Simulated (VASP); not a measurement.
# LiSc3 (Pm-3m) in VASP: single point with PBE

Aim: the single point of LiSc3 with PBE.

Program: VASP 6.6.1. These are calculated values, not measurements. Logs are shortened: lines on timing, memory, paths and dates and some standing lists are left out, and cuts for length are marked.

**1. The cell of the first run**

Symmetry: Pm-3m, No. 221, cubic system. The conventional cell has a = 5.036 Å, b = 5.036 Å, c = 5.036 Å, α = 90.00°, β = 90.00°, γ = 90.00°. Within 4.7 Å of Li (site symmetry m-3m) lie 12 Sc at 3.56 Å. Sc (site symmetry 4/mmm) has 4 Li at 3.56 Å and 8 Sc at 3.56 Å within 4.7 Å.

**2. Single point, PBE (In replaced by Sc, lengths x 1.091, strained)**

Contents of INCAR:

```
SYSTEM = LiSc3
  PREC = Accurate
  ENCUT = 520
  EDIFF = 1E-6
  ISMEAR = 0
  SIGMA = 0.1
  LREAL = .FALSE.
  LASPH = .TRUE.
  NELM = 100
  ALGO = Normal
  ISIF = 2
  LWAVE = .FALSE.
  LCHARG = .TRUE.
  GGA = PE
  LELF = .TRUE.
  LVHAR = .TRUE.
  NBANDS = 26
```

Contents of KPOINTS:

```
regular mesh
0
G
  8 8 8
  0 0 0
```

Contents of POSCAR:

```
LiSc3
1.0
    5.0362813007      0.0000000000      0.0000000000
    0.0000000000      5.0362813007      0.0000000000
    0.0000000000      0.0000000000      5.0362813007
Li Sc
1 3
Direct
    0.5000000000      0.5000000000      0.5000000000
    0.5000000000      0.0000000000      0.0000000000
    0.0000000000      0.5000000000      0.0000000000
    0.0000000000      0.0000000000      0.5000000000
```

Potentials or basis: VASP PAW PBE potentials, release 64 (Li_sv, Sc_sv).

The run is started by

```sh
> cat potpaw_PBE.64/Li_sv/POTCAR potpaw_PBE.64/Sc_sv/POTCAR > POTCAR
> mpirun -np 1 vasp_std > vasp.out
```

OUTCAR:

```text
SYSTEM = LiSc3
   PREC = Accurate
   ENCUT = 520
   EDIFF = 1E-6
   ISMEAR = 0
   LREAL = .FALSE.
   LASPH = .TRUE.
   NELM = 100
   ISIF = 2
   GGA = PE

 ion  position               nearest neighbor table
   1  0.500  0.500  0.500-
   2  0.500  0.000  0.000-
   3  0.000  0.500  0.000-
   4  0.000  0.000  0.500-

  LATTYP: Found a simple cubic cell.
 ALAT       =     5.0362813007

  Lattice vectors:

 A1 = (   5.0362813007,   0.0000000000,   0.0000000000)
 A2 = (   0.0000000000,   5.0362813007,   0.0000000000)
 A3 = (   0.0000000000,   0.0000000000,   5.0362813007)

Analysis of symmetry for initial positions (statically):
=====================================================================
 Subroutine PRICEL returns:
 Original cell was already a primitive cell.

 Routine SETGRP: Setting up the symmetry group for a
 simple cubic supercell.

 Subroutine GETGRP returns: Found 48 space group operations
 (whereof 48 operations were pure point group operations)
 out of a pool of 48 trial point group operations.

The static configuration has the point symmetry O_h .

Analysis of symmetry for dynamics (positions and initial velocities):
=====================================================================
 Subroutine PRICEL returns:
 Original cell was already a primitive cell.

 Routine SETGRP: Setting up the symmetry group for a
 simple cubic supercell.

 Subroutine GETGRP returns: Found 48 space group operations
 (whereof 48 operations were pure point group operations)
 out of a pool of 48 trial point group operations.

The dynamic configuration has the point symmetry O_h .

 Subroutine INISYM returns: Found 48 space group operations
 (whereof 48 operations are pure point group operations),
 and found     1 'primitive' translations

----------------------------------------------------------------------------------------

                                     Primitive cell

  volume of cell :     127.7409

  direct lattice vectors                    reciprocal lattice vectors
     5.036281301  0.000000000  0.000000000     0.198559203  0.000000000  0.000000000
     0.000000000  5.036281301  0.000000000     0.000000000  0.198559203  0.000000000
     0.000000000  0.000000000  5.036281301     0.000000000  0.000000000  0.198559203

  length of vectors
     5.036281301  5.036281301  5.036281301     0.198559203  0.198559203  0.198559203

  position of ions in fractional coordinates (direct lattice)
     0.500000000  0.500000000  0.500000000
     0.500000000  0.000000000  0.000000000
     0.000000000  0.500000000  0.000000000
     0.000000000  0.000000000  0.500000000

  ion indices of the primitive-cell ions
   primitive index   ion index
                 1           1
                 2           2
                 3           3
                 4           4

----------------------------------------------------------------------------------------

 KPOINTS: regular mesh

Automatic generation of k-mesh.
 Grid dimensions read from file:
 generate k-points for:    8    8    8

 Generating k-lattice:

  Cartesian coordinates                     Fractional coordinates (reciprocal lattice)
     0.024819900  0.000000000  0.000000000     0.125000000  0.000000000  0.000000000
     0.000000000  0.024819900  0.000000000     0.000000000  0.125000000  0.000000000
     0.000000000  0.000000000  0.024819900     0.000000000  0.000000000  0.125000000

  Length of vectors
     0.024819900  0.024819900  0.024819900

  Shift w.r.t. Gamma in fractional coordinates (k-lattice)
     0.000000000  0.000000000  0.000000000

 Subroutine IBZKPT returns following result:
 ===========================================

 Found     35 irreducible k-points:

 Following reciprocal coordinates:
            Coordinates               Weight
  0.000000  0.000000  0.000000      1.000000
  0.125000  0.000000  0.000000      6.000000
  0.250000  0.000000  0.000000      6.000000
  0.375000  0.000000  0.000000      6.000000
  0.500000  0.000000  0.000000      3.000000
  0.125000  0.125000  0.000000     12.000000
[... 16 lines left out ...]
  0.375000  0.375000  0.125000     24.000000
  0.500000  0.375000  0.125000     24.000000
 [... further k-points ...]
   k-points           NKPTS =     35   k-points in BZ     NKDIM =     35   number of bands    NBANDS=     26
   number of dos      NEDOS =    301   number of ions     NIONS =      4
   total plane-waves  NPLWV =  64000
   dimension x,y,z NGX =    40 NGY =   40 NGZ =   40
   dimension x,y,z NGXF=    80 NGYF=   80 NGZF=   80
   ions per type =               1   3
   NGX,Y,Z   is equivalent  to a cutoff of  13.20, 13.20, 13.20 a.u.
   NGXF,Y,Z  is equivalent  to a cutoff of  26.41, 26.41, 26.41 a.u.
 SYSTEM =  LiSc3
   PREC   = accura    normal or accurate (medium, high low for compatibility)
   ISTART =      0    job   : 0-new  1-cont  2-samecut
   ICHARG =      2    charge: 1-file 2-atom 10-const
   ISPIN  =      1    spin polarized calculation?
   LNONCOLLINEAR =      F non collinear calculations
   LSORBIT =      F    spin-orbit coupling
   LASPH  =      T    aspherical Exc in radial PAW
   ENCUT  =  520.0 eV  38.22 Ry    6.18 a.u.   9.36  9.36  9.36*2*pi/ulx,y,z
   NELM   =    100;   NELMIN=  2; NELMDL= -5     # of ELM steps
   EDIFF  = 0.1E-05   stopping-criterion for ELM
   LREAL  =      F    real-space projection
   EDIFFG = 0.1E-04   stopping-criterion for IOM
   NSW    =      0    number of steps for IOM
   IBRION =     -1    ionic relax: 0-MD 1-quasi-New 2-CG
   NFREE  =      0    steps in history (QN), initial steepest desc. (CG)
   ISIF   =      2    stress and relaxation
   ISYM   =      2    0-nonsym 1-usesym 2-fastsym
   POTIM  = 0.5000    time-step for ionic-motion
   TEBEG  =    0.0;   TEEND  =   0.0 temperature during run
   PSTRESS=    0.0 pullay stress
   NELECT =      36.0000    total number of electrons
   NUPDOWN=      -1.0000    fix difference up-down
   EMIN   =  10.00;   EMAX   =-10.00  energy-range for DOS
   EFERMI =   0.00;   METHOD = LEGACY
   ISMEAR =     0;   SIGMA  =   0.10  broadening in eV -4-tet -1-fermi 0-gaus
   EFERMI_NEDOS =   21; number of points for ismear=-14 and -15
   IALGO  =     38    algorithm
   IMIX   =      4    mixing-type and parameters
     AMIX     =   0.40;   BMIX     =  1.00
     AMIX_MAG =   1.60;   BMIX_MAG =  1.00
  volume/ion in A,a.u.               =      31.94       215.51
  Fermi-wavevector in a.u.,A,eV,Ry     =   1.073328  2.028295 15.674353  1.152032
  Thomas-Fermi vector in A             =   2.209124
   LORBIT       =      0    0 simple, 1 ext, 2 COOP (PROOUT), +10 PAW based schemes
   GGA     = PE    functional components
   LHFCALC =     F    Hartree Fock is set to
   AEXX    =    0.0000 exact exchange contribution
   IVDW    =     0    specifies the selected vdW correction
   LEPSILON=     F    determine dielectric tensor
   LRPA    =     F    only Hartree local field effects (RPA)
 non-spin polarized calculation
 Gauss-broadening in eV      SIGMA  =   0.10
  energy-cutoff  :      520.00
  volume of cell :      127.74
 maximum number of plane-waves:      3478
 NGX is ok and might be reduce to    40
   NGX = 19   NGY = 19   NGZ = 19

 number of electron      36.0000028 magnetization

 Free energy of the ion-electron system (eV)
  ---------------------------------------------------
  ext. energy  EPLUGINS =         0.00000000
  ---------------------------------------------------
  free energy    TOTEN  =       -18.80302010 eV

  energy without entropy =      -18.73221019  energy(sigma->0) =      -18.76761514

 E-fermi :   1.6347     XC(G=0):  -8.2389

 val. band max:        1.6221756667   @ k =   0.3750   0.3750   0.1250
 cond. band min:       1.6365751632   @ k =   0.5000   0.3750   0.2500
 fundamental gap:      0.0143994965
 Fermi energy:         1.6346938177

 k-point     1 :       0.0000    0.0000    0.0000
  band No.  band energies     occupation
      1     -48.7828      2.00000
      2     -48.7650      2.00000
      3     -48.7650      2.00000
      4     -44.3265      2.00000
      5     -27.4102      2.00000
      6     -27.4102      2.00000
[... 18 lines left out ...]
     25       3.2220      0.00000
     26       3.2220      0.00000

 k-point     2 :       0.1250    0.0000    0.0000
  band No.  band energies     occupation
      1     -48.7822      2.00000
      2     -48.7656      2.00000
      3     -48.7650      2.00000
      4     -44.3265      2.00000
      5     -27.4082      2.00000
      6     -27.4082      2.00000
[... 18 lines left out ...]
     25       3.3532      0.00000
     26       3.3589      0.00000

 k-point     3 :       0.2500    0.0000    0.0000
  band No.  band energies     occupation
      1     -48.7805      2.00000
      2     -48.7672      2.00000
      3     -48.7650      2.00000
      4     -44.3265      2.00000
      5     -27.4026      2.00000
      6     -27.4026      2.00000
[... 18 lines left out ...]
     25       3.3874      0.00000
     26       3.4137      0.00000

 k-point     4 :       0.3750    0.0000    0.0000
  band No.  band energies     occupation
      1     -48.7783      2.00000
      2     -48.7695      2.00000
      3     -48.7650      2.00000
      4     -44.3265      2.00000
      5     -27.3957      2.00000
      6     -27.3957      2.00000
[... 18 lines left out ...]
     25       3.1998      0.00000
     26       3.3165      0.00000
[... 496 lines left out ...]
      1     -48.7748      2.00000
      2     -48.7709      2.00000
      3     -48.7670      2.00000
      4     -44.3265      2.00000
      5     -27.4058      2.00000
      6     -27.3971      2.00000
[... 18 lines left out ...]
     25       3.0737      0.00000
     26       3.2093      0.00000

 k-point    23 :       0.3750    0.3750    0.1250
  band No.  band energies     occupation
      1     -48.7743      2.00000
      2     -48.7700      2.00000
      3     -48.7683      2.00000
      4     -44.3265      2.00000
      5     -27.4129      2.00000
      6     -27.3964      2.00000
[... 18 lines left out ...]
     25       3.1113      0.00000
     26       3.2578      0.00000

 k-point    24 :       0.5000    0.3750    0.1250
  band No.  band energies     occupation
      1     -48.7730      2.00000
      2     -48.7709      2.00000
      3     -48.7688      2.00000
      4     -44.3265      2.00000
      5     -27.4148      2.00000
      6     -27.3944      2.00000
[... 18 lines left out ...]
     25       3.0680      0.00000
     26       3.1002      0.00000

 [... further k-points ...]
[... 5 lines left out ...]
  --------------------------------------------------------------------------------------
  -------------------------------------------------------------------------------------
  Total       -5.9593198     -5.9593198     -5.9593198      0.0000000     -0.0000000      0.0000000
  in kB      -74.7441722    -74.7441722    -74.7441722      0.0000000     -0.0000000      0.0000000
  external PRESSURE =     -74.7441722 kB  Pullay stress =       0.0000000 kB

 VOLUME and BASIS-vectors are now :
 -----------------------------------------------------------------------------
  energy-cutoff  :      520.00
  volume of cell :      127.74
      direct lattice vectors                 reciprocal lattice vectors
     5.036281301  0.000000000  0.000000000     0.198559203  0.000000000  0.000000000
     0.000000000  5.036281301  0.000000000     0.000000000  0.198559203  0.000000000
     0.000000000  0.000000000  5.036281301     0.000000000  0.000000000  0.198559203

 POSITION                                       TOTAL-FORCE (eV/Angst)
 -----------------------------------------------------------------------------------
      2.51814      2.51814      2.51814         0.000000      0.000000      0.000000
      2.51814      0.00000      0.00000         0.000000      0.000000      0.000000
      0.00000      2.51814      0.00000         0.000000      0.000000      0.000000
      0.00000      0.00000      2.51814         0.000000      0.000000      0.000000
 -----------------------------------------------------------------------------------
    total drift:                               -0.000000      0.000000     -0.000000

  FREE ENERGIE OF THE ION-ELECTRON SYSTEM (eV)
  ---------------------------------------------------
  free  energy   TOTEN  =       -18.8030200957 eV

  energy  without entropy=      -18.7322101921  energy(sigma->0) =      -18.76761514
```

Wall time 1.8 min (1 thread of AMD EPYC 7R43 (Zen 3), shared host); peak memory 0.25 GiB.

What came out:

```yaml
Free_energy: -18.8030 eV
Band_gap_on_the_k_mesh: zero (bands 18 and 19 overlap by 0.20 eV)
```

Caveat: the cell differs from its parent crystal (In replaced by Sc, lengths x 1.091, strained); the cutoff is under 1.25 times the usual one of these potentials, so pressure, stress and relaxed cells hold a basis-set (Pulay) error.
